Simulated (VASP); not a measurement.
# Ga2Cu (P4/mmm) in VASP: notebook, part 2 of 2

VASP 6.6.1. The steps go on from the part before.

### Step 4. Single point, PBEsol (14.96 Å³/atom)

This run uses another cell than the first one, of 14.96 Å³/atom.

File INCAR:

```
SYSTEM = Ga2Cu
ALGO     = Normal         ! electronic algorithm
EDIFF    = 1E-6           ! SCF threshold, eV
ENCUT    = 520            ! plane-wave cutoff, eV
GGA      = PS             ! functional
ISIF     = 2              ! what is computed and relaxed
ISMEAR   = -1             ! smearing method
LASPH    = .True.         ! aspherical terms in the spheres
LCHARG   = .False.        ! write CHGCAR
LREAL    = .False.        ! projectors in reciprocal space
LWAVE    = .False.        ! write WAVECAR
NBANDS   = 26             ! bands
NELM     = 80             ! most SCF steps
PREC     = Accurate       ! precision mode
SIGMA    = 0.08           ! smearing width, eV
```

File KPOINTS:

```
k-points
0
Gamma
  14 14 7
  0 0 0
```

File POSCAR:

```
Ga2Cu
1.0
    2.7917520681      0.0000000000      0.0000000000
    0.0000000000      2.7917520681      0.0000000000
    0.0000000000      0.0000000000      5.7600849208
Ga Cu
2 1
Direct
    0.5000000000      0.5000000000      0.2950000000
    0.5000000000      0.5000000000      0.7050000000
    0.0000000000      0.0000000000      0.0000000000
```

Launch:

```bash
> cat potpaw_PBE.64/Ga_d/POTCAR potpaw_PBE.64/Cu/POTCAR > POTCAR
> mpirun -np 1 vasp_std > vasp.out
```

Run time: 72 s. Hardware: 1 thread of AMD EPYC 9R45 (Zen 5), shared host; peak memory 0.25 GiB.

The run converged. Its results:

- Free energy: -11.2637 eV
- Pressure: 0.2 GPa
- Largest force: 1.063 eV/Å
- Band gap on the k mesh: zero (an odd number of electrons rules out a gap without spin polarisation)

Forces in eV/Å, atoms in the order of the input:
```
Ga   0.000  0.000 -1.063
Ga   0.000  0.000  1.063
Cu   0.000  0.000  0.000
```

Stress tensor (GPa, compression positive):
```
-1.34  0.00  0.00
 0.00 -1.34  0.00
 0.00  0.00  3.30
```

Levels at points of the mesh, in eV from the Fermi level:
```
           k point  band 14  band 15  band 16  band 17  band 18  band 19  band 20  band 21  band 22  band 23
(0.00, 0.00, 0.00)    -4.24    -3.42    -3.39    -3.39    -3.02     6.46     6.75     6.75     9.13    10.68
(0.50, 0.00, 0.00)    -4.01    -3.46    -3.27    -2.54    -2.44    -2.28    -0.74     1.84    10.73    10.97
(0.50, 0.50, 0.00)    -3.44    -2.67    -2.21    -2.21    -2.00     1.62     2.43     2.62     2.62     3.19
```

Caveat: the PAW data sets were made with another functional, which shifts forces and pressure a little.

### Step 5. Single point, PBEsol (15.43 Å³/atom)

This run uses another cell than the first one, of 15.43 Å³/atom.

File INCAR:

```
  ALGO = Normal
  EDIFF = 1E-6
  ENCUT = 520
  GGA = PS
  ISIF = 2
  ISMEAR = -1
  LASPH = T
  LCHARG = F
  LREAL = F
  LWAVE = F
  NBANDS = 26
  NELM = 80
  PREC = Accurate
  SIGMA = 0.08
```

File KPOINTS:

```
k-points
0
Gamma
  14 14 7
```

File POSCAR:

```
Ga2Cu
1.0
    2.8205350464      0.0000000000      0.0000000000
    0.0000000000      2.8205350464      0.0000000000
    0.0000000000      0.0000000000      5.8194714260
Ga Cu
2 1
Direct
    0.5000000000      0.5000000000      0.2950000000
    0.5000000000      0.5000000000      0.7050000000
    0.0000000000      0.0000000000      0.0000000000
```

Launch:

```bash
> cat potpaw_PBE.64/Ga_d/POTCAR potpaw_PBE.64/Cu/POTCAR > POTCAR
> mpirun -np 1 vasp_std > vasp.out
```

Wall time 70 s (1 thread of AMD EPYC 9R45 (Zen 5), shared host); peak memory 0.26 GiB.

Results (log left out):

| Quantity | Value |
| --- | --- |
| Free energy | -11.2535 eV |
| Pressure | -2.6 GPa |
| Largest force | 1.032 eV/Å |
| Band gap on the k mesh | zero (an odd number of electrons rules out a gap without spin polarisation) |

Forces on the atoms (eV/Å):
```
Ga   0.000  0.000 -1.032
Ga   0.000  0.000  1.032
Cu   0.000  0.000  0.000
```

Stress tensor (GPa, compression positive):
```
-3.83  0.00  0.00
 0.00 -3.83  0.00
 0.00  0.00 -0.02
```

Levels at points of the mesh, in eV from the Fermi level:
```tsv
k point	band 15	band 16	band 17	band 18	band 19	band 20	band 21	band 22
(0.00, 0.00, 0.00)	-3.31	-3.27	-3.27	-2.93	6.34	6.63	6.63	8.93
(0.50, 0.00, 0.00)	-3.34	-3.16	-2.43	-2.36	-2.16	-0.80	1.83	10.46
(0.50, 0.50, 0.00)	-2.58	-2.10	-2.10	-2.06	1.41	2.40	2.58	2.58
```

Caveat: the PAW data sets were made with another functional, which shifts forces and pressure a little.

### Step 6. Single point, PBEsol (15.90 Å³/atom)

This run uses another cell than the first one, of 15.90 Å³/atom.

File INCAR:

```
  PREC = Accurate
  ENCUT = 520
  EDIFF = 1E-6
  ISMEAR = -1
  SIGMA = 0.08
  LREAL = F
  LASPH = T
  NELM = 60
  ALGO = Normal
  ISIF = 2
  LWAVE = F
  LCHARG = F
  GGA = PS
  NBANDS = 26
```

File KPOINTS:

```
regular mesh
0
Gamma
  14 14 7
```

File POSCAR:

```
Ga2Cu
1.0
    2.8487422681      0.0000000000      0.0000000000
    0.0000000000      2.8487422681      0.0000000000
    0.0000000000      0.0000000000      5.8776700011
Ga Cu
2 1
Direct
    0.5000000000      0.5000000000      0.2950000000
    0.5000000000      0.5000000000      0.7050000000
    0.0000000000      0.0000000000      0.0000000000
```

Potentials or basis: VASP PAW PBE potentials, release 64 (Ga_d, Cu).

Launch:

```bash
> cat potpaw_PBE.64/Ga_d/POTCAR potpaw_PBE.64/Cu/POTCAR > POTCAR
> mpirun -np 1 vasp_std > vasp.out
```

OUTCAR:

```text
PREC = Accurate
   ENCUT = 520
   EDIFF = 1E-6
   ISMEAR = -1
   LREAL = F
   LASPH = T
   NELM = 60
   ISIF = 2
   GGA = PS

 ion  position               nearest neighbor table
   1  0.500  0.500  0.295-   2 2.41   3 2.66   3 2.66   3 2.66   3 2.66
   2  0.500  0.500  0.705-   1 2.41   3 2.66   3 2.66   3 2.66   3 2.66
   3  0.000  0.000  0.000-   1 2.66   2 2.66   1 2.66   2 2.66   1 2.66   2 2.66   1 2.66   2 2.66

  LATTYP: Found a simple tetragonal cell.
 ALAT       =     2.8487422681
 C/A-ratio  =     2.0632508834

[... 888 lines left out ...]

  FORCE on cell =-STRESS in cart. coord.  units (eV):
  Direction    XX          YY          ZZ          XY          YZ          ZX
  --------------------------------------------------------------------------------------
  -------------------------------------------------------------------------------------
  Total       -1.7557854     -1.7557854     -0.8308613      0.0000000      0.0000000      0.0000000
  in kB      -58.9753448    -58.9753448    -27.9079265      0.0000000      0.0000000      0.0000000
  external PRESSURE =     -48.6195387 kB  Pullay stress =       0.0000000 kB

 VOLUME and BASIS-vectors are now :
 -----------------------------------------------------------------------------
  energy-cutoff  :      520.00
  volume of cell :       47.70
      direct lattice vectors                 reciprocal lattice vectors
     2.848742268  0.000000000  0.000000000     0.351032107  0.000000000  0.000000000
     0.000000000  2.848742268  0.000000000     0.000000000  0.351032107  0.000000000
     0.000000000  0.000000000  5.877670001     0.000000000  0.000000000  0.170135445

 POSITION                                       TOTAL-FORCE (eV/Angst)
 -----------------------------------------------------------------------------------
      1.42437      1.42437      1.73391         0.000000     -0.000000     -1.004629
      1.42437      1.42437      4.14376         0.000000      0.000000      1.004629
      0.00000      0.00000      0.00000         0.000000      0.000000      0.000000
 -----------------------------------------------------------------------------------
    total drift:                                0.000000     -0.000000      0.000000

  FREE ENERGIE OF THE ION-ELECTRON SYSTEM (eV)
  ---------------------------------------------------
  free  energy   TOTEN  =       -11.2210048529 eV

  energy  without entropy=      -11.2023500930  energy(sigma->0) =      -11.21167747
```

OSZICAR:

```text
N       E                     dE             d eps       ncg     rms          rms(c)
DAV:   1     0.235154264133E+03    0.23515E+03   -0.17642E+04  8056   0.266E+03
DAV:   2     0.114972244824E+02   -0.22366E+03   -0.21567E+03  7570   0.450E+02
DAV:   3    -0.126365068557E+02   -0.24134E+02   -0.23733E+02  8736   0.137E+02
DAV:   4    -0.131307837356E+02   -0.49428E+00   -0.49217E+00  9076   0.213E+01
DAV:   5    -0.131443045983E+02   -0.13521E-01   -0.13517E-01  9978   0.364E+00    0.128E+01
DAV:   6    -0.151145916258E+02   -0.19703E+01   -0.37439E+01  9548   0.117E+02    0.112E+01
DAV:   7    -0.113760075211E+02    0.37386E+01   -0.95418E+00 10330   0.618E+01    0.278E+00
DAV:   8    -0.113081798143E+02    0.67828E-01   -0.22464E+00 10812   0.263E+01    0.253E+00
DAV:   9    -0.112198557056E+02    0.88324E-01   -0.49019E-01 10014   0.122E+01    0.165E-01
DAV:  10    -0.112210974713E+02   -0.12418E-02   -0.21013E-02 10078   0.165E+00    0.834E-02
DAV:  11    -0.112210037342E+02    0.93737E-04   -0.69962E-04 11286   0.389E-01    0.204E-02
DAV:  12    -0.112210045859E+02   -0.85170E-06   -0.43697E-05 10654   0.717E-02    0.407E-03
DAV:  13    -0.112210048529E+02   -0.26697E-06   -0.25501E-06  6754   0.165E-02
   1 F= -.11221005E+02 E0= -.11211677E+02  d E =-.186548E-01
```

Wall time 74 s (1 thread of AMD EPYC 9R45 (Zen 5), shared host); peak memory 0.26 GiB.

Results:

```yaml
Free_energy: -11.2210 eV
Pressure: -4.9 GPa
Largest_force: 1.005 eV/Å
Band_gap_on_the_k_mesh: zero (an odd number of electrons rules out a gap without spin polarisation)
```

Forces on the atoms (eV/Å):
```
Ga   0.000  0.000 -1.005
Ga   0.000  0.000  1.005
Cu   0.000  0.000  0.000
```

Stress tensor (GPa, compression positive):
```
-5.90  0.00  0.00
 0.00 -5.90  0.00
 0.00  0.00 -2.79
```

Caveat: the cell stands under tension; the PAW data sets were made with another functional, which shifts forces and pressure a little.

### Step 7. Overview

| cell | gap on the mesh (eV) | pressure (GPa) | largest force (eV/Å) |
| --- | --- | --- | --- |
| a = 2.839, b = 2.839, c = 5.858 Å, 3 atoms | none | -4.2 | 1.01 |
| a = 2.867, b = 2.867, c = 5.916 Å, 3 atoms | none | -6.2 | 0.99 |
| a = 2.792, b = 2.792, c = 5.760 Å, 3 atoms | none | 0.2 | 1.06 |
| a = 2.821, b = 2.821, c = 5.819 Å, 3 atoms | none | -2.6 | 1.03 |
| a = 2.849, b = 2.849, c = 5.878 Å, 3 atoms | none | -4.9 | 1.00 |

Alike in all rows: task single point; level PBEsol; potentials or basis VASP PAW PBE potentials, release 64 (Ga_d, Cu); no spin polarisation; k mesh 14 × 14 × 7; cutoff (eV) 520; smearing fermi-dirac 0.08 eV.

Caveats: the PAW data sets were made with another functional, which shifts forces and pressure a little; the cell stands under tension (at least some runs).

Total energies depend on the potentials used, so only differences within one code and one set of settings carry meaning.
